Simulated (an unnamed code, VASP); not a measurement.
**YHO2: VASP beside the unnamed code**

One calculation is typed for both programs; each brings its own data sets. How far apart do they land? The cell is taken from a series of runs on this material, whose earlier steps may have relaxed, scaled, displaced or heated it; both programs get it as it stands.

Main program and level: unnamed code; plane waves, with VASP 6.6.1 beside it; LDA.

## (1) The starting structure

Symmetry: P2_1/m, No. 11, monoclinic system. Conventional cell: a = 4.301 Å, b = 3.633 Å, c = 5.961 Å, α = 90.00°, β = 109.01°, γ = 90.00°. Y has 7 O at 2.26 to 2.44 Å and 2 H at 2.88 Å nearest. Nearest to H lie 5 O at 0.98 to 2.81 Å and 2 H at 2.07 Å and 2 Y at 2.88 Å. O has 4 Y at 2.26 to 2.30 Å nearest. Nearest to O lie 3 H at 0.98 to 2.45 Å and 3 Y at 2.36 to 2.44 Å. Farther neighbours and most contacts between anions are not listed.

Structure file:

```
Y H O
1.0
     4.30115    0.00000    0.00000
     0.00000    7.26692    0.00000
    -1.94217    0.00000    5.63615
Y H O
4 4 8
Direct
  0.33202 0.37500 0.68824
  0.66798 0.12500 0.31176
  0.33202 0.87500 0.68824
  0.66798 0.62500 0.31176
  0.02028 0.12500 0.92357
  0.97972 0.37500 0.07643
  0.02028 0.62500 0.92357
  0.97972 0.87500 0.07643
  0.23460 0.12500 0.45075
  0.76540 0.37500 0.54925
  0.25339 0.12500 0.93840
  0.74661 0.37500 0.06160
  0.23460 0.62500 0.45075
  0.76540 0.87500 0.54925
  0.25339 0.62500 0.93840
  0.74661 0.87500 0.06160
```

## (2) the unnamed code: G0W0 gap, LDA

The unnamed code runs on its default PAW (the set named soft_2) files.

Quasiparticle shifts depend on high empty states and on the cores, so they are the hardest test of two PAW sets.

input.yaml reads:

```yaml
crystal:
  lattice:
    - [4.3011490662, 0.0, 0.0]
    - [0.0, 7.26691558, 0.0]
    - [-1.9421684083, 0.0, 5.6361514865]
  atoms:
    - { symbol: "Y", position: [0.3320154673, 0.375, 0.6882440528] }
    - { symbol: "Y", position: [0.6679845327, 0.125, 0.3117559472] }
    - { symbol: H, position: [0.0202808932, 0.125, 0.9235680256] }
    - { symbol: H, position: [0.9797191068, 0.375, 0.0764319744] }
    - { symbol: O, position: [0.2346033773, 0.125, 0.4507526126] }
    - { symbol: O, position: [0.7653966227, 0.375, 0.5492473874] }
    - { symbol: O, position: [0.2533927695, 0.125, 0.9383966166] }
    - { symbol: O, position: [0.7466072305, 0.375, 0.0616033834] }
    - { symbol: "Y", position: [0.3320154673, 0.875, 0.6882440528] }
    - { symbol: "Y", position: [0.6679845327, 0.625, 0.3117559472] }
    - { symbol: H, position: [0.0202808932, 0.625, 0.9235680256] }
    - { symbol: H, position: [0.9797191068, 0.875, 0.0764319744] }
    - { symbol: O, position: [0.2346033773, 0.625, 0.4507526126] }
    - { symbol: O, position: [0.7653966227, 0.875, 0.5492473874] }
    - { symbol: O, position: [0.2533927695, 0.625, 0.9383966166] }
    - { symbol: O, position: [0.7466072305, 0.875, 0.0616033834] }
kpoints:
  mp_grid: { grid: [4, 2, 2] }
hamiltonian:
  xc: lda
scf:
  occupations: { method: fixed }
gw:
  n_empty_bands: 184
  ecut_chi: 60.0
  qp_bands: [v1, c1]
  qp_kpoints: band_edges
  screening: { model: contour_deformation }
```

Launch:

```sh
$ dft run input.yaml --threads 16 --pin off --max-ram 36864MiB --backend cpu --events-out ev --progress --plain --runs-dir out
```

Numbers of over 12 decimals in the logs are rounded to 6 here.

The log of the run:

```text
Engine: dft, aarch64-unknown-linux-gnu
Pseudopotentials: kind: paw
Pseudopotential: Y, paw, valence charge 11, recommended cutoff 420 eV (normal), Y.paw
Pseudopotential: H, paw, valence charge 1, recommended cutoff 420 eV (normal), H.paw
Pseudopotential: O, paw, valence charge 6, recommended cutoff 420 eV (normal), O.paw
Functional definition: SPW92
  exchange = slater_x
  correlation = pw_c
Crystal: 16 atoms, lattice volume = 176.164 Å³
Basis set: ecut = 420 eV, 3421 PW (Γ)
Bands: 64, of which v1, the nominal top of the filled ones, is band 48 counted from 1 (47 counted from 0)
Symmetry: 8 space group operations
Space group: P21/m (ITA 11), of the structure as read, at distance tolerance 5.6e-5 Å
k-points: 12 of 16
Non-local potential: Y, projectors of the file, l = 0: 3, l = 1: 2, l = 2: 2, l = 3: 1
Non-local potential: H, projectors of the file, l = 0: 2, l = 1: 1
Non-local potential: O, projectors of the file, l = 0: 2, l = 1: 2, l = 2: 1
PAW form: soft (Blöchl's): semilocal exchange-correlation on the pseudo side does not see the compensation charge
PAW frozen core: Y, regenerated for the run's functional, and the local potential with it (the file was generated under x = pbe(κ = 0.804, μ = 0.219515), c = pbe(β = 0.066725))
PAW frozen core: O, regenerated for the run's functional, and the local potential with it (the file was generated under x = pbe(κ = 0.804, μ = 0.219515), c = pbe(β = 0.066725))
PAW one-centre angular grid: Y, 590 points (default); XC on 64 Gauss nodes
PAW one-centre angular grid: H, 110 points (default); XC on 64 Gauss nodes
PAW one-centre angular grid: O, 110 points (default); XC on 64 Gauss nodes
Initial density: superposition of atomic densities (neutral atoms: chi_scale 0, normalization atom), corrected by the library's trained network
Initial wavefunctions: pseudopotential atomic-orbital guess
Functional: x = slater, c = lda
SCF iter   1: F=—  HF=-19510.621974 eV  |F-HF|=—  |Δ(HF+E_count)|=         —  Δρ=1.65e-2  dr2=4.41e-1  ethr=1.77e-3  ⟨swp⟩=4.9  Hψ=2547  notcnv=0  defer=149
preconditioner: auto → Resta (q_TF=auto, 2.466 Å⁻¹)  ε∞=3.6  [insulator: Δε(μ)=3.788 eV  Ē_g=16.325 eV  n_scr=52 (ndim 8)  ℏωp=26.2 eV  f_vac=0.022  ε∞_Penn≈3.6]
SCF iter   2: F=—  HF=-19510.520275 eV  |F-HF|=—  |Δ(HF+E_count)|=   1.02e-1  Δρ=6.55e-3  dr2=3.56e-2  ethr=4.60e-4  ⟨swp⟩=2.0  Hψ=1244  notcnv=0  defer=162
SCF iter   3: F=—  HF=-19510.511652 eV  |F-HF|=—  |Δ(HF+E_count)|=   8.62e-3  Δρ=2.73e-3  dr2=8.00e-3  ethr=3.71e-5  ⟨swp⟩=2.1  Hψ=1000  notcnv=0  defer=162
SCF iter   4: F=—  HF=-19510.509810 eV  |F-HF|=—  |Δ(HF+E_count)|=   1.84e-3  Δρ=1.20e-3  dr2=2.18e-3  ethr=8.33e-6  ⟨swp⟩=2.0  Hψ=955  notcnv=0  defer=162
SCF iter   5: F=—  HF=-19510.509284 eV  |F-HF|=—  |Δ(HF+E_count)|=   5.26e-4  Δρ=2.07e-4  dr2=6.83e-5  ethr=2.27e-6  ⟨swp⟩=2.0  Hψ=992  notcnv=0  defer=160
SCF iter   6: F=—  HF=-19510.509296 eV  |F-HF|=—  |Δ(HF+E_count)|=   1.18e-5  Δρ=4.05e-5  dr2=2.52e-6  ethr=7.11e-8  ⟨swp⟩=2.2  Hψ=979  notcnv=0  defer=137
SCF iter   7: F=-19510.509296 eV  HF=-19510.509296 eV  |F-HF|=3.10e-8  |Δ(HF+E_count)|=   2.96e-7  Δρ=7.03e-6  dr2=8.70e-8  ethr=1.04e-10  ⟨swp⟩=11.3  Hψ=3998  notcnv=0
SCF 1 converged in 7 iterations: F = -19510.509296 eV  dr2 = 8.70e-8
  greatest PAW one-centre occupation: 0.993 electrons in one spin orbital (limit 2), on the Y atom at site 9 (counted from 0), in its partial waves of l = 0
NSCF: frozen V_eff on 12 k-points
G₀W₀ screening: q 1/12
[... further progress lines ...]
NSCF: frozen V_eff on 1 k-points
NSCF: frozen V_eff on 1 k-points
SCF converged after 7 iterations
Free energy (F): -19510.509296 eV
Harris-Foulkes:  -19510.509296 eV  (|F-HF|=3.10e-8)
Internal energy: -19510.509296 eV  (E = F + TS)
E sigma→0 (E₀):  -19510.509296 eV
Fermi energy:    7.168420 eV
--- Per-component energies (eV) ---
  E_band       = -473.602413
  E_kinetic    = 2678.399389
  E_local      = -5147.604971  (includes V_loc(G=0)·N_el)
  E_nonlocal   = 620.035083
  E_hartree    = 1747.529387
  E_xc         = -1308.860190
  E_vxc        = -1594.946750  (∫ρ·V_xc dr)
  E_paw        = -12077.698159  (= ΣΔE_a)
  E_vpaw       = -524.561706  (= ΣTr[D̂ρ^β])
  E_aug_tail   = 0.015351  (compensation charges beyond the density's cutoff)
  E_ewald      = -6024.418901
  E_core_change = 2.093715  (= ΣΔE_core)
  E_smearing   = -0.000000  (= −TS)
  E_closure    = 0.000000  (closes the sum)
  Σ components = -19510.509296   (vs F -19510.509296, Δ=0.00e0)
--- Band table (eV; the first three rows and the last of 12) ---
  k-point 0: bands = [... 44 lower, 6.6028, 6.6028, 6.6840, 7.0977, 11.1475, 11.8223, 12.0819, 12.0819, ... 12 higher]
  k-point 1: bands = [... 44 lower, 6.5770, 6.5770, 6.7326, 7.1684, 12.2381, 12.2616, 12.2616, 12.3541, ... 12 higher]
  k-point 2: bands = [... 44 lower, 6.4778, 6.4778, 6.6290, 6.6290, 11.6803, 11.6803, 12.3124, 12.3124, ... 12 higher]
  k-point 11: bands = [... 44 lower, 6.2753, 6.2753, 6.2936, 6.2936, 12.2406, 12.2406, 12.4025, 12.4025, ... 12 higher]
--- G₀W₀: contour deformation, 5 samples at zero and on the imaginary axis and 1 off it, 16 q-points, 184 empty bands' worth ---
  eigenvalues of the whole cell's RPA ε∞ on this k-mesh (on a slab, of 1 + 4πα/V) = 3.5806, 3.7857, 3.8513; static W/v taken at q = 0 is 0.268250
  gw.qp_kpoints: band_edges: 9 of 12 stored k-points solved, in 1 pass; an edge of the gap read off the rows below is read off those points alone
    valence top: of the k-points left out ik 10 came nearest to being solved in a further pass, in band 48 (counted from 1, as in the quasiparticle table): it holds the edge there only if its correction is more favourable than any solved in that band by at least 0.506 eV; those differ by 0.179 eV
    conduction bottom: of the k-points left out ik 11 came nearest to being solved in a further pass, in band 49 (counted from 1, as in the quasiparticle table): it holds the edge there only if its correction is more favourable than any solved in that band by at least 1.093 eV; those differ by 0.482 eV
    ik  band        ε_KS         Σx   Σc(E_QP)       V_xc       Z   E_QP_lin       E_QP  E_QP is
     0    48      7.0977   -25.8689     4.6830   -20.9188  0.7699     6.8299     6.8307  root
     0    49     11.1475    -7.1120    -3.8549   -12.1370  0.8408    12.3287    12.3175  root
     1    48      7.1684   -26.0782     4.7141   -21.0898  0.7704     6.8933     6.8942  root
     1    49     12.2381    -7.1327    -4.0390   -12.6468  0.8312    13.7346    13.7132  root
     2    48      6.6290   -25.5734     4.7380   -20.4340  0.7690     6.2257     6.2277  root
     2    49     11.6803    -8.6023    -3.8119   -13.9672  0.8266    13.2555    13.2334  root
     3    48      6.7462   -25.7530     4.7583   -20.5806  0.7696     6.3300     6.3321  root
     3    49     12.0825    -8.3294    -3.8886   -13.7214  0.8268    13.6076    13.5859  root
     4    48      6.8009   -25.6701     4.7733   -20.5207  0.7669     6.4230     6.4248  root
     4    49     11.8595    -7.9233    -3.9076   -13.2750  0.8312    13.3229    13.3036  root
     5    48      6.7175   -25.5033     4.7566   -20.3727  0.7662     6.3417     6.3434  root
     5    49     12.2313    -7.9350    -4.0164   -13.4922  0.8289    13.7955    13.7721  root
     6    48      6.7482   -25.5207     4.7213   -20.4560  0.7670     6.4033     6.4048  root
     6    49     11.8804    -8.5608    -3.9354   -14.0944  0.8257    13.5030    13.4785  root
     7    48      6.7699   -25.5830     4.7405   -20.4967  0.7670     6.4226     6.4241  root
     7    49     12.2130    -8.0959    -4.0587   -13.7252  0.8269    13.8080    13.7834  root
     8    48      6.7397   -25.9193     4.8463   -20.6267  0.7688     6.2910     6.2935  root
     8    49     12.2747    -8.7321    -4.0115   -14.3952  0.8240    13.9538    13.9263  root
```

It took 17 s on 16 threads of Arm Neoverse V2, shared host; peak memory 2.1 GiB.

[end of part 1 of 2]

[Lines on the potential files, build, host, timing and source positions are cut from VASP's logs without a mark.]

[Logs are printed without paths, hosts, clocks, repeated set-up lines and the standing remarks that a program may print on its own settings, such as how far it seeks lower states.]

[Hosts, paths, dates, database ids (printed as entryN), source tags and the programs' standing remarks are cut or masked in the printed files.]

[VASP runs that did not converge can be left out without a line of their own.]
